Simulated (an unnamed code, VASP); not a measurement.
## InSe: VASP beside the unnamed code

Aim: how closely do two programs agree when they are given the same cell, functional and k mesh? The cell is taken from a series of runs on this material, whose earlier steps may have relaxed, scaled, displaced or heated it; both programs get it as it stands.

Main program and level: unnamed code; plane waves, with VASP 6.6.1 beside it; PBE and r2SCAN.

### 1. Starting point

The cell holds 4 atoms: 2 Se and 2 In. Cell: a = 4.028 Å, b = 4.028 Å, c = 34.000 Å, α = 90.0°, β = 90.0°, γ = 120.0°. It derives from InSe. Vacuum lies along c.

As a file:

```
Se In
1.0
     4.02836    0.00000    0.00000
    -2.01418    3.48866    0.00000
     0.00000    0.00000   34.00000
Se In
2 2
Cartesian
  0.0000 2.3258 14.3084
  0.0000 2.3258 19.6916
  2.0142 1.1629 15.6028
  2.0142 1.1629 18.3972
```

### 2. VASP: single point, PBE

A single point takes one fixed geometry, so differences don't come from the geometry; what else differs is listed under the comparison.

Lines of VASP's logs that name or quote its potential files are left out.

Input file INCAR:

```
SYSTEM = InSe
PREC = Accurate
ENCUT = 400
EDIFF = 1E-06
NELM = 120
ISMEAR = -1
SIGMA = 0.02
LREAL = .FALSE.
ALGO = Normal
GGA = PE
NBANDS = 25
LORBIT = 11
LWAVE = .FALSE.
LCHARG = .FALSE.
ISIF = 2
LDIPOL = .TRUE.
IDIPOL = 3
DIPOL = 0.5 0.5 0.5
LVHAR = .TRUE.
LASPH = .TRUE.
GGA_COMPAT = .FALSE.
EFERMI = MIDGAP
NELMDL = -8
KPAR = 2
```

Input file POSCAR:

```
InSe
1.0
    4.0283608186      0.0000000000      0.0000000000
   -2.0141804093      3.4886628045      0.0000000000
    0.0000000000      0.0000000000     34.0000000000
Se In
2 2
Direct
    0.3333333333      0.6666666667      0.4208345916
    0.3333333333      0.6666666667      0.5791654084
    0.6666666666      0.3333333334      0.4589064024
    0.6666666666      0.3333333334      0.5410935976
```

Input file KPOINTS:

```
Automatic mesh
0
Gamma
6 6 1
0 0 0
```

PAW data sets: Se and In_d (PBE family, release 64).

Command:

```bash
mpirun -np 2 vasp_std
```

Numbers of over 12 decimals in the logs are rounded to 6 here.

Output:

```text
[banner, memory and clock lines left out]
running    2 mpi-ranks, on    1 nodes
 distrk:  each k-point on    1 cores,    2 groups
 distr:  one band on    1 cores,    1 groups

 POSCAR found type information on POSCAR SeIn
 POSCAR found :  2 types and       4 ions
 LDA part: xc-table for (Slater+PW92), standard interpolation
 POSCAR, INCAR and KPOINTS ok, starting setup
 FFT: planning ... GRIDC
 FFT: planning ... GRID_SOFT
 FFT: planning ... GRID
 WAVECAR not read
 entering main loop
       N       E                     dE             d eps       ncg     rms          rms(c)
DAV:   1     0.279191029277E+03    0.27919E+03   -0.13303E+04   406   0.952E+02
DAV:   2     0.178685898482E+02   -0.26132E+03   -0.25778E+03   430   0.271E+02
DAV:   3    -0.135890719005E+02   -0.31458E+02   -0.31201E+02   444   0.118E+02
DAV:   4    -0.146351343442E+02   -0.10461E+01   -0.10440E+01   426   0.265E+01
DAV:   5    -0.146724273274E+02   -0.37293E-01   -0.37290E-01   537   0.435E+00
DAV:   6    -0.146731282384E+02   -0.70091E-03   -0.70091E-03   523   0.550E-01
DAV:   7    -0.146731467183E+02   -0.18480E-04   -0.18480E-04   571   0.753E-02
DAV:   8    -0.146731469854E+02   -0.26714E-06   -0.26700E-06   395   0.106E-02    0.634E+00
DAV:   9    -0.142125241748E+02    0.46062E+00   -0.10780E+00   449   0.161E+01    0.394E+00
DAV:  10    -0.142019541986E+02    0.10570E-01   -0.49792E-01   502   0.492E+00    0.867E-01
DAV:  11    -0.141962236334E+02    0.57306E-02   -0.50556E-02   528   0.261E+00    0.548E-01
DAV:  12    -0.141970738815E+02   -0.85025E-03   -0.76343E-03   400   0.448E-01    0.109E-01
DAV:  13    -0.141970887877E+02   -0.14906E-04   -0.42121E-04   547   0.196E-01    0.700E-02
DAV:  14    -0.141971479822E+02   -0.59194E-04   -0.26057E-04   403   0.941E-02    0.183E-02
[...]
DAV:  18    -0.141973557887E+02   -0.10680E-03   -0.11461E-05   324   0.106E-02    0.186E-03
DAV:  19    -0.141973807639E+02   -0.24975E-04   -0.11632E-06   351   0.521E-03    0.122E-03
DAV:  20    -0.141973987772E+02   -0.18013E-04   -0.45581E-07   295   0.318E-03    0.921E-04
DAV:  21    -0.141974102265E+02   -0.11449E-04   -0.26628E-07   311   0.342E-03    0.486E-04
DAV:  22    -0.141974162957E+02   -0.60692E-05   -0.11697E-07   304   0.168E-03    0.325E-04
DAV:  23    -0.141974184225E+02   -0.21269E-05   -0.84283E-08   296   0.987E-04    0.194E-04
DAV:  24    -0.141974198771E+02   -0.14546E-05   -0.27855E-08   263   0.854E-04    0.131E-04
DAV:  25    -0.141974207093E+02   -0.83217E-06   -0.14153E-08   245   0.472E-04
   1 F= -.14197421E+02 E0= -.14197421E+02  d E =-.136897E-18
```

Hardware: 2 MPI ranks of AMD EPYC 7R43 (Zen 3), shared host.

From OUTCAR (step 2):

```text
ion  position               nearest neighbor table
   1  0.333  0.667  0.421-   3 2.66   3 2.66   3 2.66
   2  0.333  0.667  0.579-   4 2.66   4 2.66   4 2.66
   3  0.667  0.333  0.459-   1 2.66   1 2.66   1 2.66   4 2.79
   4  0.667  0.333  0.541-   2 2.66   2 2.66   2 2.66   3 2.79

  LATTYP: Found a hexagonal cell.
 ALAT       =     4.0283608186
 C/A-ratio  =     8.4401575557

 Subroutine GETGRP returns: Found 12 space group operations
 (whereof 12 operations were pure point group operations)

The static configuration has the point symmetry D_3h.

 Found      7 irreducible k-points:

   k-points           NKPTS =      7   k-points in BZ     NKDIM =      7   number of bands    NBANDS=     25

   dimension x,y,z NGX =    28 NGY =   28 NGZ =  224
   dimension x,y,z NGXF=    56 NGYF=   56 NGZF=  448

   ENCUT  =  400.0 eV  29.40 Ry    5.42 a.u.   6.57  6.57 55.45*2*pi/ulx,y,z

   NELECT =      38.0000    total number of electrons

 k-points in reciprocal lattice and weights: Automatic mesh
   0.00000000  0.00000000  0.00000000       0.028
   0.16666667  0.00000000  0.00000000       0.167
   0.33333333  0.00000000  0.00000000       0.167
   0.50000000  0.00000000  0.00000000       0.083
   0.16666667  0.16666667  0.00000000       0.167
   0.33333333  0.16666667  0.00000000       0.333
   0.33333333  0.33333333  0.00000000       0.056

 dipolmoment           0.000000      0.000000     -0.000000 electrons x Angstroem

 average (electrostatic) potential at core
       1 -61.0613       2 -61.0613       3-104.1987       4-104.1987

 E-fermi :  -2.9021

 k-point     1 :       0.0000    0.0000    0.0000
  band No.  band energies     occupation
    ...
     15      -4.1620      2.00000
     16      -4.1620      2.00000
     17      -4.0883      2.00000
     18      -4.0883      2.00000
     19      -3.7790      2.00000
     20      -2.0955      0.00000
     21      -0.8784      0.00000
     22       1.3594      0.00000
     23       1.3594      0.00000
     24       1.8881      0.00000
    ...

 k-point     2 :       0.1667    0.0000    0.0000
  band No.  band energies     occupation
    ...
     15      -5.3402      2.00000
     16      -5.1081      2.00000
     17      -4.4674      2.00000
     18      -4.3595      2.00000
     19      -3.7087      2.00000
     20      -1.1775      0.00000
     21      -0.2101      0.00000
     22       0.6956      0.00000
     23       1.5633      0.00000
     24       1.5952      0.00000
    ...

 k-point     3 :       0.3333    0.0000    0.0000
  band No.  band energies     occupation
    ...
     15      -6.3205      2.00000
     16      -5.4011      2.00000
     17      -4.9790      2.00000
     18      -4.8211      2.00000
     19      -4.0469      2.00000
     20      -1.1984      0.00000
     21      -1.0751      0.00000
     22       0.8271      0.00000
     23       1.1116      0.00000
     24       1.6257      0.00000
    ...

  Total        0.9653841      0.9653841      0.5600470      0.0000000      0.0000000      0.0000000
  in kB        3.2370130      3.2370130      1.8778840      0.0000000      0.0000000      0.0000000
  external PRESSURE =       2.7839700 kB  Pullay stress =       0.0000000 kB

  energy-cutoff  :      400.00
  volume of cell :      477.82
      direct lattice vectors                 reciprocal lattice vectors
     4.028360819  0.000000000  0.000000000     0.248239928  0.143321389  0.000000000
    -2.014180409  3.488662805  0.000000000     0.000000000  0.286642779  0.000000000
     0.000000000  0.000000000 34.000000000     0.000000000  0.000000000  0.029411765

 POSITION                                       TOTAL-FORCE (eV/Angst)
 -----------------------------------------------------------------------------------
     -0.00000      2.32578     14.30838         0.000000      0.000000     -0.087991
     -0.00000      2.32578     19.69162         0.000000     -0.000000      0.087991
      2.01418      1.16289     15.60282        -0.000000     -0.000000     -0.046237
      2.01418      1.16289     18.39718        -0.000000      0.000000      0.046237
 -----------------------------------------------------------------------------------
    total drift:                                0.000000     -0.000000     -0.000000

  FREE ENERGIE OF THE ION-ELECTRON SYSTEM (eV)
  ---------------------------------------------------
  free  energy   TOTEN  =       -14.1974207093 eV

  energy  without entropy=      -14.1974207093  energy(sigma->0) =      -14.19742071

 vacuum level on the upper side and lower side of the slab         2.279         2.279

 total charge
# of ion       s       p       d       tot
------------------------------------------
    1        1.471   2.333   0.021   3.825
    2        1.471   2.333   0.021   3.825
    3        0.858   0.656   9.882  11.395
    4        0.858   0.656   9.882  11.395
--------------------------------------------------
tot          4.657   5.978  19.806  30.441

[... 3 further parts left out ...]
```

### 3. The unnamed code: single point, PBE

The unnamed code runs on its default PAW (the set named soft_2) files.

The same cell, functional, mesh and smearing now go to the unnamed code, which takes its cutoff from its data sets.

Input file input.yaml:

```yaml
crystal:
  lattice:
    - [4.0283608186, 0.0, 0.0]
    - [-2.0141804093, 3.4886628045, 0.0]
    - [0.0, 0.0, 34.0]
  atoms:
    - { symbol: Se, position: [0.3333333333, 0.6666666667, 0.4208345916] }
    - { symbol: In, position: [0.6666666667, 0.3333333333, 0.4589064024] }
    - { symbol: In, position: [0.6666666667, 0.3333333333, 0.5410935976] }
    - { symbol: Se, position: [0.3333333333, 0.6666666667, 0.5791654084] }
  periodic: [true, true, false]
kpoints:
  mp_grid: { grid: [6, 6, 1] }
  band_path:
    path:
      - [0, 0, 0]
      - [0.5, 0, 0]
      - [0.3333333333333, 0.3333333333333, 0]
      - [0, 0, 0]
    npoints: 10
hamiltonian:
  xc: pbe
scf:
  occupations: { method: fermi_dirac, width: 0.02 }
  n_extra_bands: 5
output:
  eigenvalues: true
  forces: true
  stress: true
  write_density: true
  write_potential: true
  elf: true
  volumetric_format: npy
```

Command:

```bash
dft run input.yaml --threads 3 --pin off --max-ram 92160MiB --backend cuda --devices 1 --max-vram 13GiB --events-out ev --progress --plain --runs-dir out
```

Output:

```text
scf.n_extra_bands = 5 over 29 filled bands (N_el = 58.0): the run solves 34 bands
GPUs: using 1 of 1 available (devices: 1).
Engine: dft, x86_64-unknown-linux-gnu
Pseudopotentials: kind: paw
Pseudopotential: Se, paw, valence charge 16, recommended cutoff 420 eV (normal), Se.paw
Pseudopotential: In, paw, valence charge 13, recommended cutoff 420 eV (normal), In.paw
Functional definition: PBE
  parameter kappa = 0.804
  parameter beta = 0.066725
  exchange = pbe_x(kappa = kappa, mu = beta*pi^2/3)
  correlation = pbe_c(beta = beta)
device memory: the entry about to start is reckoned to put 6.1 GiB on a device that reports 55.6 GiB free (of which the cap on the GPU budget leaves the run 13.0 GiB)
GPU FFT provider: cuFFT
GPU libraries: cuBLAS 13.8.2, cuFFT 12.4.0, cuSOLVER 12.3.4
Crystal: 4 atoms, lattice volume = 477.822 Å³
Basis set: ecut = 420 eV, 9353 PW (Γ), exchange–correlation on 54×54×480 points (8 copies of the dense FFT grid, shifted against one another)
Bands: 34, of which v1, the nominal top of the filled ones, is band 29 counted from 1 (28 counted from 0)
Symmetry: 12 space group operations
Space group: P-6m2 (ITA 187), of the structure as read, at distance tolerance 7.8e-5 Å
k-points: 7 of 36 (time reversal used)
Non-local potential: Se, projectors of the file, l = 0: 2, l = 1: 2, l = 2: 3, l = 3: 1
Non-local potential: In, projectors of the file, l = 0: 2, l = 1: 2, l = 2: 2, l = 3: 2
PAW form: soft (Blöchl's): semilocal exchange-correlation on the pseudo side does not see the compensation charge
PAW one-centre angular grid: Se, 590 points (default); XC on 64 Gauss nodes
PAW one-centre angular grid: In, 590 points (default); XC on 64 Gauss nodes
Initial density: superposition of atomic densities (neutral atoms: chi_scale 0, normalization atom), corrected by the library's trained network
Initial wavefunctions: pseudopotential atomic-orbital guess
GPU buffer pool allocated for 174960 grid points (all kernels)
GPU transforms: local potential and band sums: pruned to the plane-wave sphere, on 27×27×225
Functional: x = pbe(κ = 0.804, μ = 0.219515), c = pbe(β = 0.066725)
SCF iter   1: F=—  HF=-22135.921143 eV  |F-HF|=—  |Δ(HF+E_count)|=         —  Δρ=1.05e-3  dr2=1.25e-2  ethr=1.77e-3  ⟨swp⟩=14.6  Hψ=1423  notcnv=0
preconditioner: auto → Resta (q_TF=auto, 1.920 Å⁻¹)  ε∞=1.6  [insulator: Δε(μ)=1.626 eV  Ē_g=13.422 eV  σ=0.020 eV  W_gap=1.00  n_scr=62 (ndim 8)  ℏωp=10.5 eV  f_vac=0.738  D(μ)=0.00/eV (n_scr^D=0)  ε∞_Penn≈1.6  vacuum switching on, ρ_ref=1.3e-2 e/Å³]
SCF iter   2: F=—  HF=-22135.921118 eV  |F-HF|=—  |Δ(HF+E_count)|=   2.47e-5  Δρ=5.07e-4  dr2=6.50e-3  ethr=2.15e-5  ⟨swp⟩=4.0  Hψ=544  notcnv=0  defer=7
SCF iter   3: F=—  HF=-22135.920167 eV  |F-HF|=—  |Δ(HF+E_count)|=   9.51e-4  Δρ=2.61e-4  dr2=3.60e-4  ethr=1.12e-5  ⟨swp⟩=2.4  Hψ=299  notcnv=0  defer=7
SCF iter   4: F=—  HF=-22135.920430 eV  |F-HF|=—  |Δ(HF+E_count)|=   2.64e-4  Δρ=9.71e-5  dr2=4.83e-5  ethr=6.20e-7  ⟨swp⟩=3.3  Hψ=473  notcnv=0  defer=7
SCF iter   5: F=—  HF=-22135.920528 eV  |F-HF|=—  |Δ(HF+E_count)|=   9.73e-5  Δρ=3.02e-5  dr2=3.82e-6  ethr=8.33e-8  ⟨swp⟩=2.7  Hψ=427  notcnv=0  defer=7
SCF iter   6: F=—  HF=-22135.920535 eV  |F-HF|=—  |Δ(HF+E_count)|=   7.50e-6  Δρ=6.19e-6  dr2=1.88e-7  ethr=6.59e-9  ⟨swp⟩=2.9  Hψ=401  notcnv=0  defer=7
SCF iter   7: F=-22135.920536 eV  HF=-22135.920535 eV  |F-HF|=1.86e-8  |Δ(HF+E_count)|=   3.74e-7  Δρ=9.77e-7  dr2=4.64e-9  ethr=1.72e-10  ⟨swp⟩=20.6  Hψ=2310  notcnv=0
SCF 1 converged in 7 iterations: F = -22135.920536 eV  dr2 = 4.64e-9
  Residual-converged pass: ⟨swp⟩=1.1  Hψ=267  notcnv=0  max |occ|·‖R‖ = 6.8e-9 eV (tolerance 1.0e-8 eV)  dr2=4.64e-9  dr2_onsite=2.50e-9  max |Δocc| = 7.2e-27
  greatest PAW one-centre occupation: 1.000 electrons in one spin orbital (limit 2), on the Se atom at site 3 (counted from 0), in its partial waves of l = 2
device memory: the entry about to start is reckoned to put 4.1 GiB on a device that reports 55.6 GiB free (of which the cap on the GPU budget leaves the run 13.0 GiB)
NSCF: frozen V_eff on 31 k-points
SCF converged after 7 iterations
Free energy (F): -22135.920536 eV
Harris-Foulkes:  -22135.920535 eV  (|F-HF|=1.86e-8)
Internal energy: -22135.920536 eV  (E = F + TS)
E sigma→0 (E₀):  -22135.920536 eV
Fermi energy:    -5.159350 eV
--- Per-component energies (eV) ---
  E_band       = -1634.391519
  E_kinetic    = 721.829164
  E_local      = -135854.803737  (includes V_loc(G=0)·N_el)
  E_nonlocal   = -457.053412
  E_hartree    = 67259.412292
  E_xc         = -638.185290
  E_vxc        = -393.745710  (∫ρ·V_xc dr)
  E_paw        = -12132.839107  (= ΣΔE_a)
  E_vpaw       = -169.439480  (= ΣTr[D̂ρ^β])
  E_aug_tail   = -0.001149  (compensation charges beyond the density's cutoff)
  E_ewald      = 58965.720703
  E_smearing   = -0.000000  (= −TS)
  E_closure    = -0.000000  (closes the sum)
  Σ components = -22135.920536   (vs F -22135.920536, Δ=0.00e0)
--- Forces (eV/Å), atoms counted from 1 ---
  atom   1  Se     0.00000000     0.00000000    -0.07320952
  atom   2  In     0.00000000    -0.00000000    -0.06061753
  atom   3  In     0.00000000    -0.00000000     0.06061753
  atom   4  Se     0.00000000     0.00000000     0.07320952
  max |Σ_I F_I| component: 2.78e-17 eV/Å
--- 2D stress c σ (N/m, compression-positive) ---
        1.101518       0.000000       0.000000
        0.000000       1.101518       0.000000
        0.000000       0.000000       0.000000
  P = ½ c Tr σ = 1.1015 N/m
--- Band table (eV; the first three rows and the last of 7) ---
  k-point 0: bands = [... 25 lower, -6.4381, -6.3644, -6.3644, -6.0582, -4.3650, -3.1481, -0.9145, -0.9145, ... 1 higher]
  k-point 1: bands = [... 25 lower, -7.3829, -6.7431, -6.6353, -5.9897, -3.4506, -2.4826, -1.5786 (-1.5786°), -0.7129, ... 1 higher]
  k-point 2: bands = [... 25 lower, -7.6798, -7.2543, -7.0964, -6.3291, -3.4726, -3.3492, -1.4468, -1.1607, ... 1 higher]
  k-point 6: bands = [... 25 lower, -8.7162, -7.7044, -7.2466, -7.0577, -3.4140, -2.8801, -1.9427, -0.9337, ... 1 higher]
  ° read free of the cell's end (the report's vacuum.weakly_bound_levels)
```

Wall time 12 s (1 × NVIDIA H100 80GB HBM3 (shared by up to 6 runs) with 3 threads of AMD EPYC 7R13 (Zen 3), shared host); peak memory 1.1 GiB.

The column dr2 measures how far the density is from self-consistency, as an energy; F and HF (Harris–Foulkes) agree once it is small.

### 4. Side by side

Known differences besides the potentials themselves: the unnamed code cuts the interaction across the vacuum, VASP repeats the sheet with a dipole correction (LDIPOL); the data sets hold 58 valence electrons in the unnamed code (on its default PAW (the set named soft_2) files) and 38 in VASP; the cutoff is 420 eV in the unnamed code and 400 eV in VASP. Total energies have different zeros and are not compared.

The two programs side by side:

| quantity | unnamed code | VASP | difference |
| --- | --- | --- | --- |
| gap on the k mesh (eV) | 1.625 | 1.613 | +0.012 |

Forces (eV/Å; atoms numbered as in POSCAR):

| atom | unnamed code x, y, z | VASP x, y, z |
| --- | --- | --- |
| Se1 | 0.000, 0.000, -0.073 | 0.000, 0.000, -0.088 |
| Se2 | 0.000, 0.000, 0.073 | 0.000, 0.000, 0.088 |
| In3 | 0.000, 0.000, -0.061 | 0.000, 0.000, -0.046 |
| In4 | 0.000, 0.000, 0.061 | 0.000, 0.000, 0.046 |

The forces differ by 8.4 meV/Å r.m.s., which is 20.7 % of the r.m.s. force of 0.041 eV/Å (both taken over all components). A gap on the mesh is an upper bound, since the band edges may lie between its points. Where the cell holds vacuum, a pressure given here is an average over it and none of the material.

(Part 1 of 2 ends here.)

[Lines on the potential files, build, host, timing and source positions are cut from VASP's logs without a mark.]

[Logs are printed without paths, hosts, clocks, repeated set-up lines and the standing remarks that a program may print on its own settings, such as how far it seeks lower states.]

[Hosts, paths, dates, database ids (printed as entryN), source tags and the programs' standing remarks are cut or masked in the printed files.]

[VASP runs that did not converge can be left out without a line of their own.]
